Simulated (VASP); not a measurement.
# YbAl3 (Pm-3m) in VASP: a series of runs

Runs on YbAl3. Level: r2SCAN. Tasks: single point.

All numbers are computed with VASP 6.6.1; they aren't measurements. Logs are shortened: lines on timing, memory, paths and dates and some standing lists are left out, and cuts for length are marked.

**1. The cell of the first run**

Symmetry: Pm-3m, No. 221, cubic system. The conventional cell has a = 4.292 Å, b = 4.292 Å, c = 4.292 Å, α = 90.00°, β = 90.00°, γ = 90.00°. Within 4.0 Å of Yb (site symmetry m-3m) lie 12 Al at 3.03 Å. Within 4.0 Å of Al (site symmetry 4/mmm) lie 4 Yb at 3.03 Å and 8 Al at 3.03 Å.

**2. Single point, r2SCAN**

The input, POSCAR:

```
YbAl3
1.0
    4.2921000000      0.0000000000      0.0000000000
    0.0000000000      4.2921000000      0.0000000000
    0.0000000000      0.0000000000      4.2921000000
Yb Al
1 3
Direct
    0.0000000000      0.0000000000      0.0000000000
    0.0000000000      0.5000000000      0.5000000000
    0.5000000000      0.5000000000      0.0000000000
    0.5000000000      0.0000000000      0.5000000000
```

The input, INCAR.step1:

```
SYSTEM = YbAl3
PREC = Accurate
ENCUT = 520
ISMEAR = -1
SIGMA = 0.1
LREAL = .False.
LASPH = .True.
NELM = 80
NBANDS = 24
GGA = PE
ALGO = Normal
EDIFF = 1E-4
LWAVE = .True.
LCHARG = .False.
```

The input, INCAR.step2:

```
SYSTEM = YbAl3
PREC = Accurate
ENCUT = 520
EDIFF = 1E-6
ISMEAR = -1
SIGMA = 0.1
LREAL = .False.
LASPH = .True.
NELM = 80
ALGO = Normal
ISIF = 2
LWAVE = .False.
LCHARG = .False.
METAGGA = R2SCAN
LMIXTAU = .True.
NBANDS = 24
ISTART = 1
```

The input, KPOINTS:

```
regular mesh
0
Gamma
  2 2 2
  0 0 0
```

Potentials or basis: VASP PAW PBE potentials, release 64 (Yb, Al).

The run is started by

```sh
cat potpaw_PBE.64/Yb/POTCAR potpaw_PBE.64/Al/POTCAR > POTCAR
cp INCAR.step1 INCAR
mpirun -np 1 vasp_std > vasp.out
cp INCAR.step2 INCAR
mpirun -np 1 vasp_std > vasp.out
```

OUTCAR:

```text
SYSTEM = YbAl3
   PREC = Accurate
   ENCUT = 520
   EDIFF = 1E-6
   ISMEAR = -1
   LREAL = .False.
   LASPH = .True.
   NELM = 80
   ISIF = 2
   METAGGA = R2SCAN
   ISTART = 1

 ion  position               nearest neighbor table
   1  0.000  0.000  0.000-   2 3.03   3 3.03   4 3.03   2 3.03   4 3.03   2 3.03   3 3.03   2 3.03
                             3 3.03   4 3.03   4 3.03   3 3.03
   2  0.000  0.500  0.500-   1 3.03   3 3.03   4 3.03   1 3.03   3 3.03   1 3.03   4 3.03   1 3.03
                             3 3.03   4 3.03   3 3.03   4 3.03
   3  0.500  0.500  0.000-   1 3.03   2 3.03   4 3.03   2 3.03   4 3.03   1 3.03   4 3.03   4 3.03
                             1 3.03   2 3.03   2 3.03   1 3.03
   4  0.500  0.000  0.500-   1 3.03   2 3.03   3 3.03   1 3.03   3 3.03   2 3.03   3 3.03   3 3.03
                             1 3.03   2 3.03   1 3.03   2 3.03

  LATTYP: Found a simple cubic cell.
 ALAT       =     4.2921000000

  Lattice vectors:

 A1 = (   4.2921000000,   0.0000000000,   0.0000000000)
 A2 = (   0.0000000000,   4.2921000000,   0.0000000000)
 A3 = (   0.0000000000,   0.0000000000,   4.2921000000)

Analysis of symmetry for initial positions (statically):
=====================================================================
 Subroutine PRICEL returns:
 Original cell was already a primitive cell.

 Routine SETGRP: Setting up the symmetry group for a
 simple cubic supercell.

 Subroutine GETGRP returns: Found 48 space group operations
 (whereof 48 operations were pure point group operations)
 out of a pool of 48 trial point group operations.

The static configuration has the point symmetry O_h .

Analysis of symmetry for dynamics (positions and initial velocities):
=====================================================================
 Subroutine PRICEL returns:
 Original cell was already a primitive cell.

 Routine SETGRP: Setting up the symmetry group for a
 simple cubic supercell.

 Subroutine GETGRP returns: Found 48 space group operations
 (whereof 48 operations were pure point group operations)
 out of a pool of 48 trial point group operations.

The dynamic configuration has the point symmetry O_h .

 Subroutine INISYM returns: Found 48 space group operations
 (whereof 48 operations are pure point group operations),
 and found     1 'primitive' translations

----------------------------------------------------------------------------------------

                                     Primitive cell

  volume of cell :      79.0696

  direct lattice vectors                    reciprocal lattice vectors
     4.292100000  0.000000000  0.000000000     0.232986184  0.000000000  0.000000000
     0.000000000  4.292100000  0.000000000     0.000000000  0.232986184  0.000000000
     0.000000000  0.000000000  4.292100000     0.000000000  0.000000000  0.232986184

  length of vectors
     4.292100000  4.292100000  4.292100000     0.232986184  0.232986184  0.232986184

  position of ions in fractional coordinates (direct lattice)
     0.000000000  0.000000000  0.000000000
     0.000000000  0.500000000  0.500000000
     0.500000000  0.500000000  0.000000000
     0.500000000  0.000000000  0.500000000

  ion indices of the primitive-cell ions
   primitive index   ion index
                 1           1
                 2           2
                 3           3
                 4           4

----------------------------------------------------------------------------------------

 KPOINTS: regular mesh

Automatic generation of k-mesh.
 Grid dimensions read from file:
 generate k-points for:    2    2    2

 Generating k-lattice:

  Cartesian coordinates                     Fractional coordinates (reciprocal lattice)
     0.116493092  0.000000000  0.000000000     0.500000000  0.000000000  0.000000000
     0.000000000  0.116493092  0.000000000     0.000000000  0.500000000  0.000000000
     0.000000000  0.000000000  0.116493092     0.000000000  0.000000000  0.500000000

  Length of vectors
     0.116493092  0.116493092  0.116493092

  Shift w.r.t. Gamma in fractional coordinates (k-lattice)
     0.000000000  0.000000000  0.000000000

 Subroutine IBZKPT returns following result:
 ===========================================

 Found      4 irreducible k-points:

 Following reciprocal coordinates:
            Coordinates               Weight
  0.000000  0.000000  0.000000      1.000000
  0.500000  0.000000  0.000000      3.000000
  0.500000  0.500000  0.000000      3.000000
  0.500000  0.500000  0.500000      1.000000
   k-points           NKPTS =      4   k-points in BZ     NKDIM =      4   number of bands    NBANDS=     24
   number of dos      NEDOS =    301   number of ions     NIONS =      4
   total plane-waves  NPLWV =  32768
   dimension x,y,z NGX =    32 NGY =   32 NGZ =   32
   dimension x,y,z NGXF=    64 NGYF=   64 NGZF=   64
   ions per type =               1   3
   NGX,Y,Z   is equivalent  to a cutoff of  12.39, 12.39, 12.39 a.u.
   NGXF,Y,Z  is equivalent  to a cutoff of  24.79, 24.79, 24.79 a.u.
 SYSTEM =  YbAl3
   PREC   = accura    normal or accurate (medium, high low for compatibility)
   ISTART =      1    job   : 0-new  1-cont  2-samecut
   ICHARG =      0    charge: 1-file 2-atom 10-const
   ISPIN  =      1    spin polarized calculation?
   LNONCOLLINEAR =      F non collinear calculations
   LSORBIT =      F    spin-orbit coupling
   LASPH  =      T    aspherical Exc in radial PAW
   ENCUT  =  520.0 eV  38.22 Ry    6.18 a.u.   7.98  7.98  7.98*2*pi/ulx,y,z
   NELM   =     80;   NELMIN=  2; NELMDL=  0     # of ELM steps
   EDIFF  = 0.1E-05   stopping-criterion for ELM
   LREAL  =      F    real-space projection
   EDIFFG = 0.1E-04   stopping-criterion for IOM
   NSW    =      0    number of steps for IOM
   IBRION =     -1    ionic relax: 0-MD 1-quasi-New 2-CG
   NFREE  =      0    steps in history (QN), initial steepest desc. (CG)
   ISIF   =      2    stress and relaxation
   ISYM   =      2    0-nonsym 1-usesym 2-fastsym
   POTIM  = 0.5000    time-step for ionic-motion
   TEBEG  =    0.0;   TEEND  =   0.0 temperature during run
   PSTRESS=    0.0 pullay stress
   NELECT =      33.0000    total number of electrons
   NUPDOWN=      -1.0000    fix difference up-down
   EMIN   =  10.00;   EMAX   =-10.00  energy-range for DOS
   EFERMI =   0.00;   METHOD = LEGACY
   ISMEAR =    -1;   SIGMA  =   0.10  broadening in eV -4-tet -1-fermi 0-gaus
   EFERMI_NEDOS =   21; number of points for ismear=-14 and -15
   IALGO  =     38    algorithm
   IMIX   =      4    mixing-type and parameters
     AMIX     =   0.40;   BMIX     =  1.00
     AMIX_MAG =   1.60;   BMIX_MAG =  1.00
  volume/ion in A,a.u.               =      19.77       133.40
  Fermi-wavevector in a.u.,A,eV,Ry     =   1.223422  2.311932 20.364678  1.496762
  Thomas-Fermi vector in A             =   2.358534
   LORBIT       =      0    0 simple, 1 ext, 2 COOP (PROOUT), +10 PAW based schemes
   METAGGA = R2SCAN    functional components
   LHFCALC =     F    Hartree Fock is set to
   AEXX    =    0.0000 exact exchange contribution
   IVDW    =     0    specifies the selected vdW correction
   LEPSILON=     F    determine dielectric tensor
   LRPA    =     F    only Hartree local field effects (RPA)
 non-spin polarized calculation
  energy-cutoff  :      520.00
  volume of cell :       79.07
 maximum number of plane-waves:      2176
 NGX is ok and might be reduce to    32
   NGX = 15   NGY = 15   NGZ = 15

 number of electron      33.0000023 magnetization

 Free energy of the ion-electron system (eV)
  ---------------------------------------------------
  ext. energy  EPLUGINS =         0.00000000
  ---------------------------------------------------
  free energy    TOTEN  =       -56.30737020 eV

  energy without entropy =      -56.18492664  energy(sigma->0) =      -56.24614842

 E-fermi :   5.5309     XC(G=0): -10.9904

 val. band max:        5.4472570067   @ k =   0.5000   0.5000   0.0000
 cond. band min:       6.2237263385   @ k =   0.5000   0.0000   0.0000
 fundamental gap:      0.7764693318
 Fermi energy:         5.5308593028

 k-point     1 :       0.0000    0.0000    0.0000
  band No.  band energies     occupation
      1     -47.2659      2.00000
      2     -18.9230      2.00000
      3     -18.9230      2.00000
      4     -18.9230      2.00000
      5      -4.2870      2.00000
      6       2.9867      2.00000
      7       2.9867      2.00000
      8       3.7893      2.00000
      9       3.7893      2.00000
     10       3.7893      2.00000
     11       4.9159      1.99574
     12       4.9187      1.99562
     13       4.9187      1.99562
     14       4.9187      1.99562
     15       5.1219      1.96706
     16       5.1219      1.96706
     17       5.1219      1.96706
     18       7.2096      0.00000
     19       8.3599      0.00000
     20       8.3599      0.00000
     21       8.3599      0.00000
     22      10.4879      0.00000
     23      10.4879      0.00000
     24      10.4879      0.00000

 k-point     2 :       0.5000    0.0000    0.0000
  band No.  band energies     occupation
      1     -47.2651      2.00000
      2     -18.9863      2.00000
      3     -18.9175      2.00000
      4     -18.9175      2.00000
      5      -2.2856      2.00000
      6      -1.6817      2.00000
      7       3.9961      2.00000
      8       3.9961      2.00000
      9       4.4632      1.99995
     10       4.6404      1.99973
     11       4.8667      1.99739
     12       4.8667      1.99739
     13       4.8872      1.99680
     14       4.8982      1.99643
     15       4.9828      1.99170
     16       4.9828      1.99170
     17       6.2237      0.00196
     18       6.9549      0.00000
     19       6.9549      0.00000
     20       7.3807      0.00000
     21       9.1135      0.00000
     22       9.1460      0.00000
     23      11.1327      0.00000
     24      11.1919      0.00000

 k-point     3 :       0.5000    0.5000    0.0000
  band No.  band energies     occupation
      1     -47.2643      2.00000
      2     -18.9767      2.00000
      3     -18.9767      2.00000
      4     -18.9123      2.00000
      5      -1.1022      2.00000
      6       0.1710      2.00000
      7       0.1710      2.00000
      8       1.3377      2.00000
      9       4.8038      1.99861
     10       4.8943      1.99657
     11       4.8943      1.99657
     12       4.9743      1.99238
     13       4.9743      1.99238
     14       4.9753      1.99230
     15       4.9916      1.99094
     16       5.4473      1.39525
     17       5.4473      1.39525
     18       6.7686      0.00001
     19       7.4270      0.00000
     20       8.9739      0.00000
     21       8.9739      0.00000
     22       9.3300      0.00000
     23      10.5991      0.00000
     24      12.0681      0.00000

 k-point     4 :       0.5000    0.5000    0.5000
  band No.  band energies     occupation
      1     -47.2635      2.00000
      2     -18.9677      2.00000
      3     -18.9677      2.00000
      4     -18.9677      2.00000
      5       0.6750      2.00000
      6       0.6750      2.00000
      7       0.6750      2.00000
      8       1.2401      2.00000
      9       3.0730      2.00000
     10       3.0730      2.00000
     11       3.0730      2.00000
     12       4.9677      1.99286
     13       4.9677      1.99286
     14       4.9677      1.99286
     15       4.9744      1.99237
     16       4.9821      1.99176
     17       4.9821      1.99176
     18       4.9821      1.99176
     19       6.8128      0.00001
     20      11.0565      0.00000
     21      11.0565      0.00000
     22      12.7265      0.00000
     23      12.7265      0.00000
     24      12.7265      0.00000

------------------------ aborting loop because EDIFF is reached ----------------------------------------

  FORCE on cell =-STRESS in cart. coord.  units (eV):
  Direction    XX          YY          ZZ          XY          YZ          ZX
  --------------------------------------------------------------------------------------
  -------------------------------------------------------------------------------------
  Total       -2.7630984     -2.7630984     -2.7630984      0.0000000     -0.0000000      0.0000000
  in kB      -55.9883208    -55.9883208    -55.9883208      0.0000000     -0.0000000      0.0000000
  external PRESSURE =     -55.9883208 kB  Pullay stress =       0.0000000 kB

 VOLUME and BASIS-vectors are now :
 -----------------------------------------------------------------------------
  energy-cutoff  :      520.00
  volume of cell :       79.07
      direct lattice vectors                 reciprocal lattice vectors
     4.292100000  0.000000000  0.000000000     0.232986184  0.000000000  0.000000000
     0.000000000  4.292100000  0.000000000     0.000000000  0.232986184  0.000000000
     0.000000000  0.000000000  4.292100000     0.000000000  0.000000000  0.232986184

 POSITION                                       TOTAL-FORCE (eV/Angst)
 -----------------------------------------------------------------------------------
      0.00000      0.00000      0.00000         0.000000      0.000000      0.000000
      0.00000      2.14605      2.14605         0.000000      0.000000      0.000000
      2.14605      2.14605      0.00000         0.000000      0.000000      0.000000
      2.14605      0.00000      2.14605         0.000000      0.000000      0.000000
 -----------------------------------------------------------------------------------
    total drift:                                0.000000      0.000000      0.000000

  FREE ENERGIE OF THE ION-ELECTRON SYSTEM (eV)
  ---------------------------------------------------
  free  energy   TOTEN  =       -56.3073702007 eV

  energy  without entropy=      -56.1849266382  energy(sigma->0) =      -56.24614842
```

Run time: 63 s. Hardware: 1 thread of Intel Xeon Platinum 8259CL at 2.50GHz (Skylake/Cascade Lake), shared host; peak memory 0.2 GiB.

What came out:

```
Free energy : -56.3074 eV
Pressure    : -5.6 GPa
```

Levels at points of the mesh, in eV from the Fermi level:
| k point | band 13 | band 14 | band 15 | band 16 | band 17 | band 18 | band 19 | band 20 | band 21 | band 22 |
| --- | --- | --- | --- | --- | --- | --- | --- | --- | --- | --- |
| (0.00, 0.00, 0.00) | -0.61 | -0.61 | -0.41 | -0.41 | -0.41 | 1.68 | 2.83 | 2.83 | 2.83 | 4.96 |
| (0.50, 0.00, 0.00) | -0.64 | -0.63 | -0.55 | -0.55 | 0.69 | 1.42 | 1.42 | 1.85 | 3.58 | 3.62 |
| (0.50, 0.50, 0.00) | -0.56 | -0.56 | -0.54 | -0.08 | -0.08 | 1.24 | 1.90 | 3.44 | 3.44 | 3.80 |
| (0.50, 0.50, 0.50) | -0.56 | -0.56 | -0.56 | -0.55 | -0.55 | -0.55 | 1.28 | 5.53 | 5.53 | 7.20 |

Caveat: the k points lie up to 0.73 Å⁻¹ apart; the PAW data sets were made with another functional, which shifts forces and pressure a little; spin-orbit coupling is left out, which moves the levels of the heavy elements; without U or exact exchange the f levels are misplaced, which can shift volumes. Spin polarisation is off, so any magnetic state and its effect on volume and gap are missing.

**3. Single point, r2SCAN**

POSCAR is that of step 2.

The input, INCAR.step1:

```
  PREC = Accurate
  ENCUT = 520
  ISMEAR = -1
  SIGMA = 0.1
  LREAL = F
  LASPH = T
  NELM = 100
  NBANDS = 24
  GGA = PE
  ALGO = Normal
  EDIFF = 1E-4
  LWAVE = T
  LCHARG = F
```

The input, INCAR.step2:

```
  PREC = Accurate
  ENCUT = 520
  EDIFF = 1E-6
  ISMEAR = -1
  SIGMA = 0.1
  LREAL = F
  LASPH = T
  NELM = 100
  ALGO = Normal
  ISIF = 2
  LWAVE = F
  LCHARG = F
  METAGGA = R2SCAN
  LMIXTAU = T
  NBANDS = 24
  ISTART = 1
```

The input, KPOINTS:

```
Automatic mesh
0
Gamma
  3 3 3
```

Potentials or basis: VASP PAW PBE potentials, release 64 (Yb, Al).

The run is started by

```sh
cat potpaw_PBE.64/Yb/POTCAR potpaw_PBE.64/Al/POTCAR > POTCAR
cp INCAR.step1 INCAR
mpirun -np 1 vasp_std > vasp.out
cp INCAR.step2 INCAR
mpirun -np 1 vasp_std > vasp.out
```

Wall time 71 s (1 thread of Intel Xeon Platinum 8259CL at 2.50GHz (Skylake/Cascade Lake), shared host); peak memory 0.19 GiB.

Results (log left out):

| Property | Result |
| --- | --- |
| Free energy | -57.1583 eV |
| Pressure | -3.8 GPa |

Levels at points of the mesh, in eV from the Fermi level:
```csv
k point,band 14,band 15,band 16,band 17,band 18,band 19
"(0.00, 0.00, 0.00)",-0.49,-0.28,-0.28,-0.28,2.01,2.98
```

Caveat: the k points lie up to 0.49 Å⁻¹ apart; the PAW data sets were made with another functional, which shifts forces and pressure a little; spin-orbit coupling is left out, which moves the levels of the heavy elements; without U or exact exchange the f levels are misplaced, which can shift volumes.

(Continued in part 2 of 2.)
